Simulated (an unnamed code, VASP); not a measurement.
# AlRu: VASP beside the unnamed code, part 2 of 2

Wanted: the spread between two codes on one cell, functional and k mesh. The cell is taken from a series of runs on this material, whose earlier steps may have relaxed, scaled, displaced or heated it; both programs get it as it stands.

VASP 6.6.1 and the unnamed code.

So far: The starting structure; VASP: zone-centre phonons, PBEsol.

## Step 3: unnamed code: zone-centre phonons, PBEsol

Level of this step: the unnamed code beside VASP: Kohn-Sham DFT, plane waves, PBEsol (unnamed code).

The unnamed code runs on its PAW soft_1 files.

The same cell, functional, mesh and smearing now go to the unnamed code, which takes its cutoff from its data sets.

Input file input.yaml:

```yaml
crystal:
  lattice:
    - [2.9857566181, 0.0, 0.0]
    - [0.0, 2.9857566181, 0.0]
    - [0.0, 0.0, 2.9462463837]
  atoms:
    - { symbol: Al, position: [0.0, 0.0, 0.0] }
    - { symbol: Ru, position: [0.5, 0.5, 0.5] }
kpoints:
  mp_grid: { grid: [16, 16, 16] }
hamiltonian:
  xc: pbesol
  pseudopotentials: { kind: paw, paw: { folder: soft_1 }, xc_functional: pbe }
scf:
  occupations: { method: methfessel_paxton, width: 0.2 }
output:
  eigenvalues: true
phonons:
  method: dfpt
```

On the command line:

```sh
dft run input.yaml --threads 4 --pin off --max-ram 10240MiB --backend cpu --events-out ev --progress --plain --runs-dir out
```

Numbers of over 12 decimals in the logs are rounded to 6 here.

Output:

```text
zone centre: on kpoints.mp_grid the ground state, and the responses unless they are solved on pairs of k-points, stand on 729 of the mesh's 4096 k-points, reduced under 8 symmetry operations, with k and −k counted as one. Each operation leaves every solved displacement unchanged or reverses it
Engine: dft, x86_64-unknown-linux-gnu
Pseudopotentials: kind: paw
Pseudopotential: Al, paw, valence charge 3, recommended cutoff 420 eV (normal), soft_1/Al.paw
Pseudopotential: Ru, paw, valence charge 16, recommended cutoff 420 eV (normal), soft_1/Ru.paw
Functional definition: PBEsol
  exchange = pbesol_x
  correlation = pbesol_c
Crystal: 2 atoms, lattice volume = 26.265 Å³
Basis set: ecut = 420 eV, 485 PW (Γ), exchange–correlation on 40×40×40 points (8 copies of the dense FFT grid, shifted against one another)
Bands: 14, of which v1, the nominal top of the filled ones, is band 10 counted from 1 (9 counted from 0)
Symmetry: 16 space group operations
k-points: 729 of 4096 (irreducible under 8 space group operations)
Non-local potential: Al, projectors of the file, l = 0: 2, l = 1: 2, l = 2: 1
Non-local potential: Ru, projectors of the file, l = 0: 3, l = 1: 2, l = 2: 2, l = 3: 1
PAW form: soft (Blöchl's): semilocal exchange-correlation on the pseudo side does not see the compensation charge
PAW frozen core: Al, regenerated for the run's functional, and the local potential with it (the file was generated under x = pbe(κ = 0.804, μ = 0.219515), c = pbe(β = 0.066725))
PAW frozen core: Ru, regenerated for the run's functional, and the local potential with it (the file was generated under x = pbe(κ = 0.804, μ = 0.219515), c = pbe(β = 0.066725))
PAW one-centre angular grid: Al, 110 points (default); XC on 64 Gauss nodes
PAW one-centre angular grid: Ru, 590 points (default); XC on 64 Gauss nodes
Initial density: superposition of atomic densities (chi_scale 0.1, normalization cell, long waves kept (reshape's long-wave potential 0.00 eV rms))
Initial wavefunctions: pseudopotential atomic-orbital guess
Functional: x = pbesol(κ = 0.804, μ = 0.123457), c = pbesol(β = 0.046)
SCF iter   1: F=—  HF=-6343.379150 eV  |F-HF|=—  |Δ(HF+E_count)|=         —  Δρ=1.17e-1  dr2=4.24e0  ethr=3.10e-3  ⟨swp⟩=4.8  Hψ=48904  notcnv=0
preconditioner: auto → none  [metal: Δε(μ)=0.010 eV  Ē_g=8.923 eV  σ=0.200 eV  W_gap=0.04  n_scr=6 (ndim 8)  ℏωp=24.0 eV  f_vac=0.000  D(μ)=1.39/eV (n_scr^D=18)  sad-step TF]
SCF iter   2: F=—  HF=-6342.716126 eV  |F-HF|=—  |Δ(HF+E_count)|=   6.63e-1  S|Δr|=    0.00e0  Δρ=6.95e-2  dr2=1.57e0  ethr=3.10e-3  ⟨swp⟩=3.0  Hψ=23589  notcnv=0  defer=56
SCF iter   3: F=—  HF=-6342.348109 eV  |F-HF|=—  |Δ(HF+E_count)|=   3.68e-1  S|Δr|=    0.00e0  Δρ=3.81e-3  dr2=3.52e-3  ethr=3.10e-3  ⟨swp⟩=2.2  Hψ=17293  notcnv=0  defer=56
SCF iter   4: F=—  HF=-6342.347585 eV  |F-HF|=—  |Δ(HF+E_count)|=   5.24e-4  S|Δr|=    0.00e0  Δρ=4.77e-4  dr2=1.29e-5  ethr=1.85e-5  ⟨swp⟩=1.7  Hψ=17491  notcnv=0  defer=56
SCF iter   5: F=—  HF=-6342.347596 eV  |F-HF|=—  |Δ(HF+E_count)|=   1.15e-5  S|Δr|=    0.00e0  Δρ=1.48e-4  dr2=4.38e-6  ethr=6.77e-8  ⟨swp⟩=2.0  Hψ=17063  notcnv=0  defer=56
SCF iter   6: F=—  HF=-6342.347595 eV  |F-HF|=—  |Δ(HF+E_count)|=   1.64e-6  S|Δr|=    0.00e0  Δρ=3.00e-5  dr2=1.56e-7  ethr=2.31e-8  ⟨swp⟩=2.9  Hψ=17035  notcnv=0  defer=56
SCF iter   7: F=—  HF=-6342.347593 eV  |F-HF|=—  |Δ(HF+E_count)|=   1.48e-6  S|Δr|=    0.00e0  Δρ=5.56e-6  dr2=5.67e-9  ethr=8.19e-10  ⟨swp⟩=2.8  Hψ=17458  notcnv=0  defer=56
SCF iter   8: F=—  HF=-6342.347593 eV  |F-HF|=—  |Δ(HF+E_count)|=   1.83e-9  S|Δr|=    0.00e0  Δρ=3.96e-7  dr2=2.62e-11  ethr=2.99e-11  ⟨swp⟩=2.3  Hψ=13776  notcnv=0  defer=56
SCF iter   9: F=-6342.347593 eV  HF=-6342.347593 eV  |F-HF|=0.00e0  |Δ(HF+E_count)|=  1.46e-11  S|Δr|=    0.00e0  Δρ=4.97e-8  dr2=2.82e-13  ethr=1.00e-12  ⟨swp⟩=5.5  Hψ=38941  notcnv=0
the search or the solves at the SCF's close seem to have found levels that the self-consistency loop had missed (the run counts 4). By its estimate they hold under 1e-12 electrons; where the run keeps them, the occupations were computed again with them
SCF 1 converged in 9 iterations: F = -6342.347593 eV  dr2 = 2.82e-13
  greatest PAW one-centre occupation: 1.000 electrons in one spin orbital (limit 2), on the Ru atom at site 1 (counted from 0), in its partial waves of l = 0
DFPT response loops at Γ: preconditioner auto → Kerker (q_TF=auto, 2.585 Å⁻¹) (partly filled bands, converged f_vac=0.000); β = 1.00, the filter's whole step (`scf.mixing.beta` (0.50) is not read by the response loops under this deck's `scf.mixing.preconditioner`; to damp them name `kerker` or `kerker_dos`, under which they read `scf.mixing.beta`, and type it under 1.00, their step now; both keys bind the ground state too); Broyden in place of MSR1
SCF converged after 9 iterations
Stability not checked: this state was not tested for a lower state beside it, because cold or Methfessel-Paxton smearing, or corrected tetrahedra, fill the levels in a way that the test cannot read (fill_not_monotonic; see scf.lower_state_search)
Free energy (F): -6342.347593 eV
Harris-Foulkes:  -6342.347593 eV  (|F-HF|=0.00e0)
Internal energy: -6342.346292 eV  (E = F + TS)
E sigma→0 (E₀):  -6342.347268 eV
Entropy (-TS):   -0.001301 eV (-0.650 meV/atom)
Fermi energy:    16.270926 eV
--- Per-component energies (eV) ---
  E_band       = -117.435728
  E_kinetic    = 488.939981
  E_local      = -1794.289443  (includes V_loc(G=0)·N_el)
  E_nonlocal   = 427.541483
  E_hartree    = 649.980576
  E_xc         = -208.583229
  E_vxc        = -246.565262  (∫ρ·V_xc dr)
  E_paw        = -3898.658645  (= ΣΔE_a)
  E_vpaw       = -293.024308  (= ΣTr[D̂ρ^β])
  E_aug_tail   = 0.000655  (compensation charges beyond the density's cutoff)
  E_ewald      = -2007.550106
  E_core_change = 0.272436  (= ΣΔE_core)
  E_smearing   = -0.001301  (= −TS)
  E_closure    = 0.000000  (closes the sum)
  Σ components = -6342.347593   (vs F -6342.347593, Δ=0.00e0)
--- Band table (eV; the first three rows and the last of 729) ---
  k-point 0: bands = [... 6 lower, 12.5590, 16.3948, 16.4826, 16.4826, 22.2772, 22.2772, 22.6916, 27.2852]
  k-point 1: bands = [... 6 lower, 12.5919, 16.3774, 16.3774, 16.4052, 22.2864, 22.4371, 22.4371, 27.1721]
  k-point 2: bands = [... 6 lower, 12.6738, 16.1016, 16.1016, 16.4349, 21.3855, 22.8775, 22.8775, 26.6899]
  k-point 728: bands = [... 6 lower, 11.5368, 17.8788, 17.9777, 18.9768, 20.3682, 20.3682, 20.4554, 24.8801]
--- Phonons (Γ-DFPT): 4 representative perturbations + reference, on 729 of 4096 k-points (Σ response iterations 12) ---
  k mesh reduced under 8 symmetry operations, with k and −k counted as one. Each operation leaves every solved displacement unchanged or reverses it
  ASR residual: 4.146e-5 → 0.000e0 eV/Å²; symmetrization residual: 2.527e-7 eV/Å²
  ASR residual per site (eV/Å²): 8.62e-6 4.15e-5
  Γ frequencies (cm⁻¹): 0.00 0.00 0.00 321.55 324.60 324.60
  non-analytic LO–TO correction: not included (Born effective charges unavailable; polar crystals: no LO–TO splitting at Γ)
```

The job ended after 18 s (4 threads of Intel Xeon Platinum 8488C (Sapphire Rapids), shared host; peak memory 0.98 GiB).

The column dr2 measures how far the density is from self-consistency, as an energy; F and HF (Harris–Foulkes) agree once it is small.

## Step 4: Side by side

Known differences besides the potentials themselves: the data sets hold 19 valence electrons in the unnamed code (on its PAW soft_1 files) and 17 in VASP; the cutoff is 420 eV in the unnamed code and 500 eV in VASP; the unnamed code makes its cores anew for this functional, VASP keeps those of its PBE data sets. Total energies have different zeros and are not compared.

Compared:

```tsv
quantity	unnamed code	VASP	difference
optical mode 1 (cm⁻¹)	321.6	323.2	-0.50 %
optical mode 2 to 3 (cm⁻¹)	324.6	326.3	-0.51 %
```

Modes are paired by rising frequency, not by their patterns, so a pair may set unlike modes beside each other; they are those without the splitting of longitudinal modes.

## Step 5: Results

```json
{
  "r.m.s. difference of the optical zone-centre modes, each program's sorted by frequency (zone-centre phonons, PBEsol)": "1.7 cm⁻¹",
  "difference in optical mode 2 to 3 (zone-centre phonons, PBEsol)": "-0.5 %"
}
```

In words: The r.m.s. difference of the optical zone-centre modes, each program's sorted by frequency is 1.7 cm⁻¹ (zone-centre phonons, PBEsol). The data sets hold unlike numbers of valence electrons (19 in the unnamed code and 17 in VASP), so part of the differences may come from the potentials. Among the rows given in per cent, the largest difference of the zone-centre phonons, PBEsol pair is in optical mode 2 to 3, -0.5 %. Such differences can come from data sets, numerical settings and the points named under the comparisons, not from the functional's error against experiment.

[Lines on the potential files, build, host, timing and source positions are cut from VASP's logs without a mark.]

[Logs are printed without paths, hosts, clocks, repeated set-up lines and the standing remarks that a program may print on its own settings, such as how far it seeks lower states.]

[Hosts, paths, dates, database ids (printed as entryN), source tags and the programs' standing remarks are cut or masked in the printed files.]

[VASP runs that did not converge can be left out without a line of their own.]
